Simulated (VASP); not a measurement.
# ZrOs (Pm-3m) in VASP: further runs

ZrOs is run at these levels: PBEsol; tasks: single point, relaxation of cell and atoms.

Program: VASP 6.6.1. These are calculated values, not measurements. Logs are shortened: lines on timing, memory, paths and dates and some standing lists are left out, and cuts for length are marked.

### Step 1. The cell of the first run

The structure is cubic, space group Pm-3m (No. 221). The conventional cell has a = 3.251 Å, b = 3.251 Å, c = 3.251 Å, α = 90.00°, β = 90.00°, γ = 90.00°. Within 3.7 Å of Zr (site symmetry m-3m) lie 8 Os at 2.82 Å and 6 Zr at 3.25 Å. Within 3.7 Å of Os (site symmetry m-3m) lie 8 Zr at 2.82 Å and 6 Os at 3.25 Å.

### Step 2. Single point, PBEsol

INCAR

```
  PREC = Accurate
  ENCUT = 520
  EDIFF = 1E-6
  ISMEAR = 0
  SIGMA = 0.1
  LREAL = False
  LASPH = True
  NELM = 100
  ALGO = Normal
  ISIF = 2
  LWAVE = False
  LCHARG = False
  GGA = PS
  NBANDS = 17
```

KPOINTS

```
Automatic mesh
0
Gamma
  7 7 7
```

POSCAR

```
ZrOs
1.0
    3.2505111272      0.0000000000      0.0000000000
    0.0000000000      3.2505111272      0.0000000000
    0.0000000000      0.0000000000      3.2505111272
Zr Os
1 1
Direct
    0.5000000000      0.5000000000      0.5000000000
    0.0000000000      0.0000000000      0.0000000000
```

Potentials or basis: VASP PAW PBE potentials, release 64 (Zr_sv, Os).

Launch:

```
cat potpaw_PBE.64/Zr_sv/POTCAR potpaw_PBE.64/Os/POTCAR > POTCAR
mpirun -np 1 vasp_std > vasp.out
```

OUTCAR:

```text
PREC = Accurate
   ENCUT = 520
   EDIFF = 1E-6
   ISMEAR = 0
   LREAL = False
   LASPH = True
   NELM = 100
   ISIF = 2
   GGA = PS

 ion  position               nearest neighbor table
   1  0.500  0.500  0.500-   2 2.82   2 2.82   2 2.82   2 2.82   2 2.82   2 2.82   2 2.82   2 2.82

   2  0.000  0.000  0.000-   1 2.82   1 2.82   1 2.82   1 2.82   1 2.82   1 2.82   1 2.82   1 2.82

  LATTYP: Found a simple cubic cell.
 ALAT       =     3.2505111272

  Lattice vectors:

 A1 = (   3.2505111272,   0.0000000000,   0.0000000000)
 A2 = (   0.0000000000,   3.2505111272,   0.0000000000)
 A3 = (   0.0000000000,   0.0000000000,   3.2505111272)

Analysis of symmetry for initial positions (statically):
=====================================================================
 Subroutine PRICEL returns:
 Original cell was already a primitive cell.

 Routine SETGRP: Setting up the symmetry group for a
 simple cubic supercell.

 Subroutine GETGRP returns: Found 48 space group operations
 (whereof 48 operations were pure point group operations)
 out of a pool of 48 trial point group operations.

The static configuration has the point symmetry O_h .

Analysis of symmetry for dynamics (positions and initial velocities):
=====================================================================
 Subroutine PRICEL returns:
 Original cell was already a primitive cell.

 Routine SETGRP: Setting up the symmetry group for a
 simple cubic supercell.

 Subroutine GETGRP returns: Found 48 space group operations
 (whereof 48 operations were pure point group operations)
 out of a pool of 48 trial point group operations.

The dynamic configuration has the point symmetry O_h .

 Subroutine INISYM returns: Found 48 space group operations
 (whereof 48 operations are pure point group operations),
 and found     1 'primitive' translations

----------------------------------------------------------------------------------------

                                     Primitive cell

  volume of cell :      34.3443

  direct lattice vectors                    reciprocal lattice vectors
     3.250511127  0.000000000  0.000000000     0.307643925  0.000000000  0.000000000
     0.000000000  3.250511127  0.000000000     0.000000000  0.307643925  0.000000000
     0.000000000  0.000000000  3.250511127     0.000000000  0.000000000  0.307643925

  length of vectors
     3.250511127  3.250511127  3.250511127     0.307643925  0.307643925  0.307643925

  position of ions in fractional coordinates (direct lattice)
     0.500000000  0.500000000  0.500000000
     0.000000000  0.000000000  0.000000000

  ion indices of the primitive-cell ions
   primitive index   ion index
                 1           1
                 2           2

----------------------------------------------------------------------------------------

 KPOINTS: Automatic mesh

Automatic generation of k-mesh.
 Grid dimensions read from file:
 generate k-points for:    7    7    7

 Generating k-lattice:

  Cartesian coordinates                     Fractional coordinates (reciprocal lattice)
     0.043949132  0.000000000  0.000000000     0.142857143  0.000000000  0.000000000
     0.000000000  0.043949132  0.000000000     0.000000000  0.142857143  0.000000000
     0.000000000  0.000000000  0.043949132     0.000000000  0.000000000  0.142857143

  Length of vectors
     0.043949132  0.043949132  0.043949132

  Shift w.r.t. Gamma in fractional coordinates (k-lattice)
     0.000000000  0.000000000  0.000000000

 Subroutine IBZKPT returns following result:
 ===========================================

 Found     20 irreducible k-points:

 Following reciprocal coordinates:
            Coordinates               Weight
  0.000000  0.000000  0.000000      1.000000
  0.142857  0.000000  0.000000      6.000000
  0.285714  0.000000  0.000000      6.000000
  0.428571  0.000000  0.000000      6.000000
  0.142857  0.142857  0.000000     12.000000
  0.285714  0.142857  0.000000     24.000000
[... 12 lines left out ...]
  0.428571  0.428571  0.285714     24.000000
  0.428571  0.428571  0.428571      8.000000
   k-points           NKPTS =     20   k-points in BZ     NKDIM =     20   number of bands    NBANDS=     17
   number of dos      NEDOS =    301   number of ions     NIONS =      2
   total plane-waves  NPLWV =  13824
   dimension x,y,z NGX =    24 NGY =   24 NGZ =   24
   dimension x,y,z NGXF=    48 NGYF=   48 NGZF=   48
   ions per type =               1   1
   NGX,Y,Z   is equivalent  to a cutoff of  12.27, 12.27, 12.27 a.u.
   NGXF,Y,Z  is equivalent  to a cutoff of  24.55, 24.55, 24.55 a.u.
 SYSTEM =  unknown system
   PREC   = accura    normal or accurate (medium, high low for compatibility)
   ISTART =      0    job   : 0-new  1-cont  2-samecut
   ICHARG =      2    charge: 1-file 2-atom 10-const
   ISPIN  =      1    spin polarized calculation?
   LNONCOLLINEAR =      F non collinear calculations
   LSORBIT =      F    spin-orbit coupling
   LASPH  =      T    aspherical Exc in radial PAW
   ENCUT  =  520.0 eV  38.22 Ry    6.18 a.u.   6.04  6.04  6.04*2*pi/ulx,y,z
   NELM   =    100;   NELMIN=  2; NELMDL= -5     # of ELM steps
   EDIFF  = 0.1E-05   stopping-criterion for ELM
   LREAL  =      F    real-space projection
   EDIFFG = 0.1E-04   stopping-criterion for IOM
   NSW    =      0    number of steps for IOM
   IBRION =     -1    ionic relax: 0-MD 1-quasi-New 2-CG
   NFREE  =      0    steps in history (QN), initial steepest desc. (CG)
   ISIF   =      2    stress and relaxation
   ISYM   =      2    0-nonsym 1-usesym 2-fastsym
   POTIM  = 0.5000    time-step for ionic-motion
   TEBEG  =    0.0;   TEEND  =   0.0 temperature during run
   PSTRESS=    0.0 pullay stress
   NELECT =      20.0000    total number of electrons
   NUPDOWN=      -1.0000    fix difference up-down
   EMIN   =  10.00;   EMAX   =-10.00  energy-range for DOS
   EFERMI =   0.00;   METHOD = LEGACY
   ISMEAR =     0;   SIGMA  =   0.10  broadening in eV -4-tet -1-fermi 0-gaus
   EFERMI_NEDOS =   21; number of points for ismear=-14 and -15
   IALGO  =     38    algorithm
   IMIX   =      4    mixing-type and parameters
     AMIX     =   0.40;   BMIX     =  1.00
     AMIX_MAG =   1.60;   BMIX_MAG =  1.00
  volume/ion in A,a.u.               =      17.17       115.88
  Fermi-wavevector in a.u.,A,eV,Ry     =   1.367099  2.583442 25.428725  1.868959
  Thomas-Fermi vector in A             =   2.493181
   LORBIT       =      0    0 simple, 1 ext, 2 COOP (PROOUT), +10 PAW based schemes
   GGA     = PS    functional components
   LHFCALC =     F    Hartree Fock is set to
   AEXX    =    0.0000 exact exchange contribution
   IVDW    =     0    specifies the selected vdW correction
   LEPSILON=     F    determine dielectric tensor
   LRPA    =     F    only Hartree local field effects (RPA)
 non-spin polarized calculation
 Gauss-broadening in eV      SIGMA  =   0.10
  energy-cutoff  :      520.00
  volume of cell :       34.34
 maximum number of plane-waves:       940
   NGX = 13   NGY = 13   NGZ = 13

 number of electron      20.0000000 magnetization

 Free energy of the ion-electron system (eV)
  ---------------------------------------------------
  ext. energy  EPLUGINS =         0.00000000
  ---------------------------------------------------
  free energy    TOTEN  =       -22.41792069 eV

  energy without entropy =      -22.41533298  energy(sigma->0) =      -22.41662684

 E-fermi :   9.7052     XC(G=0): -12.8244

 val. band max:        9.4441762131   @ k =   0.4286   0.4286   0.0000
 cond. band min:       9.7150077661   @ k =   0.4286   0.4286   0.0000
 fundamental gap:      0.2708315531
 Fermi energy:         9.7051658995

 k-point     1 :       0.0000    0.0000    0.0000
  band No.  band energies     occupation
      1     -38.8215      2.00000
      2     -16.7052      2.00000
      3     -16.7052      2.00000
      4     -16.7052      2.00000
      5       1.7946      2.00000
      6       4.5655      2.00000
[... 9 lines left out ...]
     16      17.9935      0.00000
     17      17.9935      0.00000

 k-point     2 :       0.1429    0.0000    0.0000
  band No.  band energies     occupation
      1     -38.8123      2.00000
      2     -16.8126      2.00000
      3     -16.7014      2.00000
      4     -16.7014      2.00000
      5       2.2421      2.00000
      6       4.7759      2.00000
[... 9 lines left out ...]
     16      16.7782      0.00000
     17      19.8770      0.00000

 k-point     3 :       0.2857    0.0000    0.0000
  band No.  band energies     occupation
      1     -38.7915      2.00000
      2     -17.0465      2.00000
      3     -16.6931      2.00000
      4     -16.6931      2.00000
      5       3.4385      2.00000
      6       5.3699      2.00000
[... 9 lines left out ...]
     16      15.2074      0.00000
     17      23.0043      0.00000

 k-point     4 :       0.4286    0.0000    0.0000
  band No.  band energies     occupation
      1     -38.7747      2.00000
      2     -17.2273      2.00000
      3     -16.6863      2.00000
      4     -16.6863      2.00000
      5       4.8477      2.00000
      6       6.1263      2.00000
[... 9 lines left out ...]
     16      15.4225      0.00000
     17      23.8097      0.00000
[... 263 lines left out ...]
      1     -38.7279      2.00000
      2     -17.1226      2.00000
      3     -16.9562      2.00000
      4     -16.9372      2.00000
      5       5.6375      2.00000
      6       5.9831      2.00000
[... 9 lines left out ...]
     16      18.1460      0.00000
     17      18.5583      0.00000

 k-point    19 :       0.4286    0.4286    0.2857
  band No.  band energies     occupation
      1     -38.7143      2.00000
      2     -17.1053      2.00000
      3     -17.1042      2.00000
      4     -16.9362      2.00000
      5       5.7117      2.00000
      6       6.0735      2.00000
[... 9 lines left out ...]
     16      17.8145      0.00000
     17      18.8195      0.00000

 k-point    20 :       0.4286    0.4286    0.4286
  band No.  band energies     occupation
      1     -38.7002      2.00000
      2     -17.1011      2.00000
      3     -17.1011      2.00000
      4     -17.0956      2.00000
      5       6.3949      2.00000
      6       6.8291      2.00000
[... 9 lines left out ...]
     16      19.2539      0.00000
     17      20.6931      0.00000

------------------------ aborting loop because EDIFF is reached ----------------------------------------

  FORCE on cell =-STRESS in cart. coord.  units (eV):
  Direction    XX          YY          ZZ          XY          YZ          ZX
  --------------------------------------------------------------------------------------
  -------------------------------------------------------------------------------------
  Total        0.0267673      0.0267673      0.0267673     -0.0000000      0.0000000      0.0000000
  in kB        1.2487077      1.2487077      1.2487077     -0.0000000      0.0000000      0.0000000
  external PRESSURE =       1.2487077 kB  Pullay stress =       0.0000000 kB

 VOLUME and BASIS-vectors are now :
 -----------------------------------------------------------------------------
  energy-cutoff  :      520.00
  volume of cell :       34.34
      direct lattice vectors                 reciprocal lattice vectors
     3.250511127  0.000000000  0.000000000     0.307643925  0.000000000  0.000000000
     0.000000000  3.250511127  0.000000000     0.000000000  0.307643925  0.000000000
     0.000000000  0.000000000  3.250511127     0.000000000  0.000000000  0.307643925

 POSITION                                       TOTAL-FORCE (eV/Angst)
 -----------------------------------------------------------------------------------
      1.62526      1.62526      1.62526         0.000000      0.000000      0.000000
      0.00000      0.00000      0.00000         0.000000      0.000000      0.000000
 -----------------------------------------------------------------------------------
    total drift:                                0.000000     -0.000000     -0.000000

  FREE ENERGIE OF THE ION-ELECTRON SYSTEM (eV)
  ---------------------------------------------------
  free  energy   TOTEN  =       -22.4179206926 eV

  energy  without entropy=      -22.4153329809  energy(sigma->0) =      -22.41662684
```

Wall time 5.1 s (1 thread of Intel Xeon 6975P-C (Granite Rapids), shared host); peak memory 0.14 GiB.

Results:

| Item | Value |
| --- | --- |
| Free energy | -22.4179 eV |
| Pressure | 0.1 GPa |
| Band gap on the k mesh | zero (band 10 reaches 9.71 eV, above the bottom of band 11 at 9.11 eV) |

Caveat: the PAW data sets were made with another functional, which shifts forces and pressure a little; spin-orbit coupling is left out, which moves the levels of the heavy elements.

### Step 3. Relaxation of cell and atoms, PBEsol

This run uses another cell than the first one, of 17.37 Å³/atom, 1.012 times its volume.

INCAR

```
ALGO = Normal
EDIFF = 1E-6
EDIFFG = -0.03
ENCUT = 600
GGA = PS
IBRION = 2
ISIF = 3
ISMEAR = 0
LASPH = T
LCHARG = F
LREAL = F
LWAVE = F
NELM = 80
NSW = 80
PREC = Accurate
SIGMA = 0.1
```

KPOINTS

```
k-points
0
Gamma
  7 7 7
```

POSCAR

```
ZrOs
1.0
    3.2630000000      0.0000000000      0.0000000000
    0.0000000000      3.2630000000      0.0000000000
    0.0000000000      0.0000000000      3.2630000000
Zr Os
1 1
Direct
    0.5000000000      0.5000000000      0.5000000000
    0.0000000000      0.0000000000      0.0000000000
```

Potentials or basis: VASP PAW PBE potentials, release 64 (Zr_sv, Os).

Launch:

```
cat potpaw_PBE.64/Zr_sv/POTCAR potpaw_PBE.64/Os/POTCAR > POTCAR
mpirun -np 1 vasp_std > vasp.out
```

OUTCAR:

```text
EDIFF = 1E-6
   EDIFFG = -0.03
   ENCUT = 600
   GGA = PS
   IBRION = 2
   ISIF = 3
   ISMEAR = 0
   LASPH = T
   LREAL = F
   NELM = 80
   NSW = 80
   PREC = Accurate

 ion  position               nearest neighbor table
   1  0.500  0.500  0.500-   2 2.83   2 2.83   2 2.83   2 2.83   2 2.83   2 2.83   2 2.83   2 2.83

   2  0.000  0.000  0.000-   1 2.83   1 2.83   1 2.83   1 2.83   1 2.83   1 2.83   1 2.83   1 2.83

  LATTYP: Found a simple cubic cell.
 ALAT       =     3.2630000000

  Lattice vectors:

 A1 = (   3.2630000000,   0.0000000000,   0.0000000000)
 A2 = (   0.0000000000,   3.2630000000,   0.0000000000)
 A3 = (   0.0000000000,   0.0000000000,   3.2630000000)

Analysis of symmetry for initial positions (statically):
=====================================================================
 Subroutine PRICEL returns:
 Original cell was already a primitive cell.

 Routine SETGRP: Setting up the symmetry group for a
 simple cubic supercell.

 Subroutine GETGRP returns: Found 48 space group operations
 (whereof 48 operations were pure point group operations)
 out of a pool of 48 trial point group operations.

The static configuration has the point symmetry O_h .

Analysis of symmetry for dynamics (positions and initial velocities):
=====================================================================
 Subroutine PRICEL returns:
 Original cell was already a primitive cell.

 Routine SETGRP: Setting up the symmetry group for a
[... 185 lines left out ...]
--------------------------------------- Ionic step        2  -------------------------------------------

 number of electron      20.0000000 magnetization

 E-fermi :  10.0666     XC(G=0): -12.9649

 val. band max:        9.8080929914   @ k =   0.4286   0.4286   0.0000
 cond. band min:      10.1020028285   @ k =   0.4286   0.4286   0.0000
 fundamental gap:      0.2939098371
 Fermi energy:        10.0665760361

 k-point     1 :       0.0000    0.0000    0.0000
  band No.  band energies     occupation
      1     -38.4038      2.00000
      2     -16.2841      2.00000
      3     -16.2841      2.00000
      4     -16.2841      2.00000
      5       2.0352      2.00000
      6       4.7177      2.00000
      7       4.7177      2.00000
      8       8.5414      2.00000
      9       8.5414      2.00000
     10       8.5415      2.00000
     11      12.3985      0.00000
     12      12.3985      0.00000
     13      15.6358      0.00000
     14      15.6358      0.00000
[... 356 lines left out ...]
--------------------------------------- Ionic step        3  -------------------------------------------

 number of electron      20.0000000 magnetization

 Free energy of the ion-electron system (eV)
  ---------------------------------------------------
  ext. energy  EPLUGINS =         0.00000000
  ---------------------------------------------------
  free energy    TOTEN  =       -22.41874360 eV

  energy without entropy =      -22.41618105  energy(sigma->0) =      -22.41746233

 E-fermi :   9.6934     XC(G=0): -12.8198

 val. band max:        9.4327114230   @ k =   0.4286   0.4286   0.0000
 cond. band min:       9.7027439312   @ k =   0.4286   0.4286   0.0000
 fundamental gap:      0.2700325082
 Fermi energy:         9.6934110969

 k-point     1 :       0.0000    0.0000    0.0000
  band No.  band energies     occupation
      1     -38.8352      2.00000
      2     -16.7193      2.00000
      3     -16.7193      2.00000
      4     -16.7193      2.00000
      5       1.7868      2.00000
      6       4.5604      2.00000
      7       4.5604      2.00000
      8       8.2354      2.00000
      9       8.2354      2.00000
     10       8.2354      2.00000
     11      11.9770      0.00000
     12      11.9770      0.00000
     13      15.0910      0.00000
     14      15.0910      0.00000
[... 350 lines left out ...]
  FREE ENERGIE OF THE ION-ELECTRON SYSTEM (eV)
  ---------------------------------------------------
  free  energy   TOTEN  =       -22.4187435995 eV

  energy  without entropy=      -22.4161810548  energy(sigma->0) =      -22.41746233

 reached required accuracy - stopping structural energy minimisation
```

OSZICAR:

```text
N       E                     dE             d eps       ncg     rms          rms(c)
DAV:   1     0.171459587247E+03    0.17146E+03   -0.11636E+04   568   0.157E+03
DAV:   2    -0.115526896847E+02   -0.18301E+03   -0.17744E+03   614   0.450E+02
DAV:   3    -0.231388339851E+02   -0.11586E+02   -0.11477E+02  1010   0.902E+01
DAV:   4    -0.234569879798E+02   -0.31815E+00   -0.31804E+00   638   0.117E+01
[... 25 lines left out ...]
DAV:   5    -0.224176829091E+02   -0.12133E-02   -0.10229E-03   810   0.245E-01    0.214E-01
DAV:   6    -0.224187438876E+02   -0.10610E-02   -0.24206E-03   850   0.269E-01    0.409E-02
DAV:   7    -0.224187418655E+02    0.20221E-05   -0.51583E-05   654   0.603E-02    0.226E-02
DAV:   8    -0.224187430357E+02   -0.11702E-05   -0.86546E-06   604   0.363E-02    0.740E-03
DAV:   9    -0.224187435995E+02   -0.56373E-06   -0.32726E-07   280   0.741E-03
   3 F= -.22418744E+02 E0= -.22417462E+02  d E =-.282344E-02
```

CONTCAR:

```text
ZrOs
   1.00000000000000
     3.2514425805023386    0.0000000000000000   -0.0000000000000000
     0.0000000000000000    3.2514425805023386    0.0000000000000000
     0.0000000000000000    0.0000000000000000    3.2514425805023386
  Zr              Os
     1     1
Direct
     0.5000000000000000    0.5000000000000000    0.5000000000000000
     0.0000000000000000    0.0000000000000000    0.0000000000000000

  0.00000000E+00  0.00000000E+00  0.00000000E+00
  0.00000000E+00  0.00000000E+00  0.00000000E+00
```

Run time: 20 s. Hardware: 1 thread of Intel Xeon 6975P-C (Granite Rapids), shared host; peak memory 0.17 GiB.

Results:

```yaml
Free_energy: -22.4187 eV
Relaxed_volume: 17.19 Å³/atom
Relaxed_cell: a = 3.251 Å, b = 3.251 Å, c = 3.251 Å, α = 90.00°, β = 90.00°, γ = 90.00°
Space_group_after_relaxing_to_0.05_Å: Pm-3m (No. 221)
Energy_gained_by_relaxing: 1.4 meV/atom
Ionic_steps: 3
Pressure_after_relaxing: 0.0 GPa
Band_gap_on_the_k_mesh: zero (band 10 reaches 9.70 eV, above the bottom of band 11 at 9.10 eV)
```

Step by step:
```tsv
step	energy change (eV)	largest force (eV/Å)	pressure (GPa)	volume (Å³)
1	0.0000	0.0000	-2.41	34.74
2	0.0158	0.0000	6.59	33.44
3	-0.0028	0.0000	-0.02	34.37
```

Final structure:
```yaml
crystal:
  lattice:
    - [3.25144, 0.00000, 0.00000]
    - [0.00000, 3.25144, 0.00000]
    - [0.00000, 0.00000, 3.25144]
  atoms:
    - { symbol: Zr, position: [0.50000, 0.50000, 0.50000] }
    - { symbol: Os, position: [0.00000, 0.00000, 0.00000] }
```

Caveat: the PAW data sets were made with another functional, which shifts forces and pressure a little; spin-orbit coupling is left out, which moves the levels of the heavy elements.
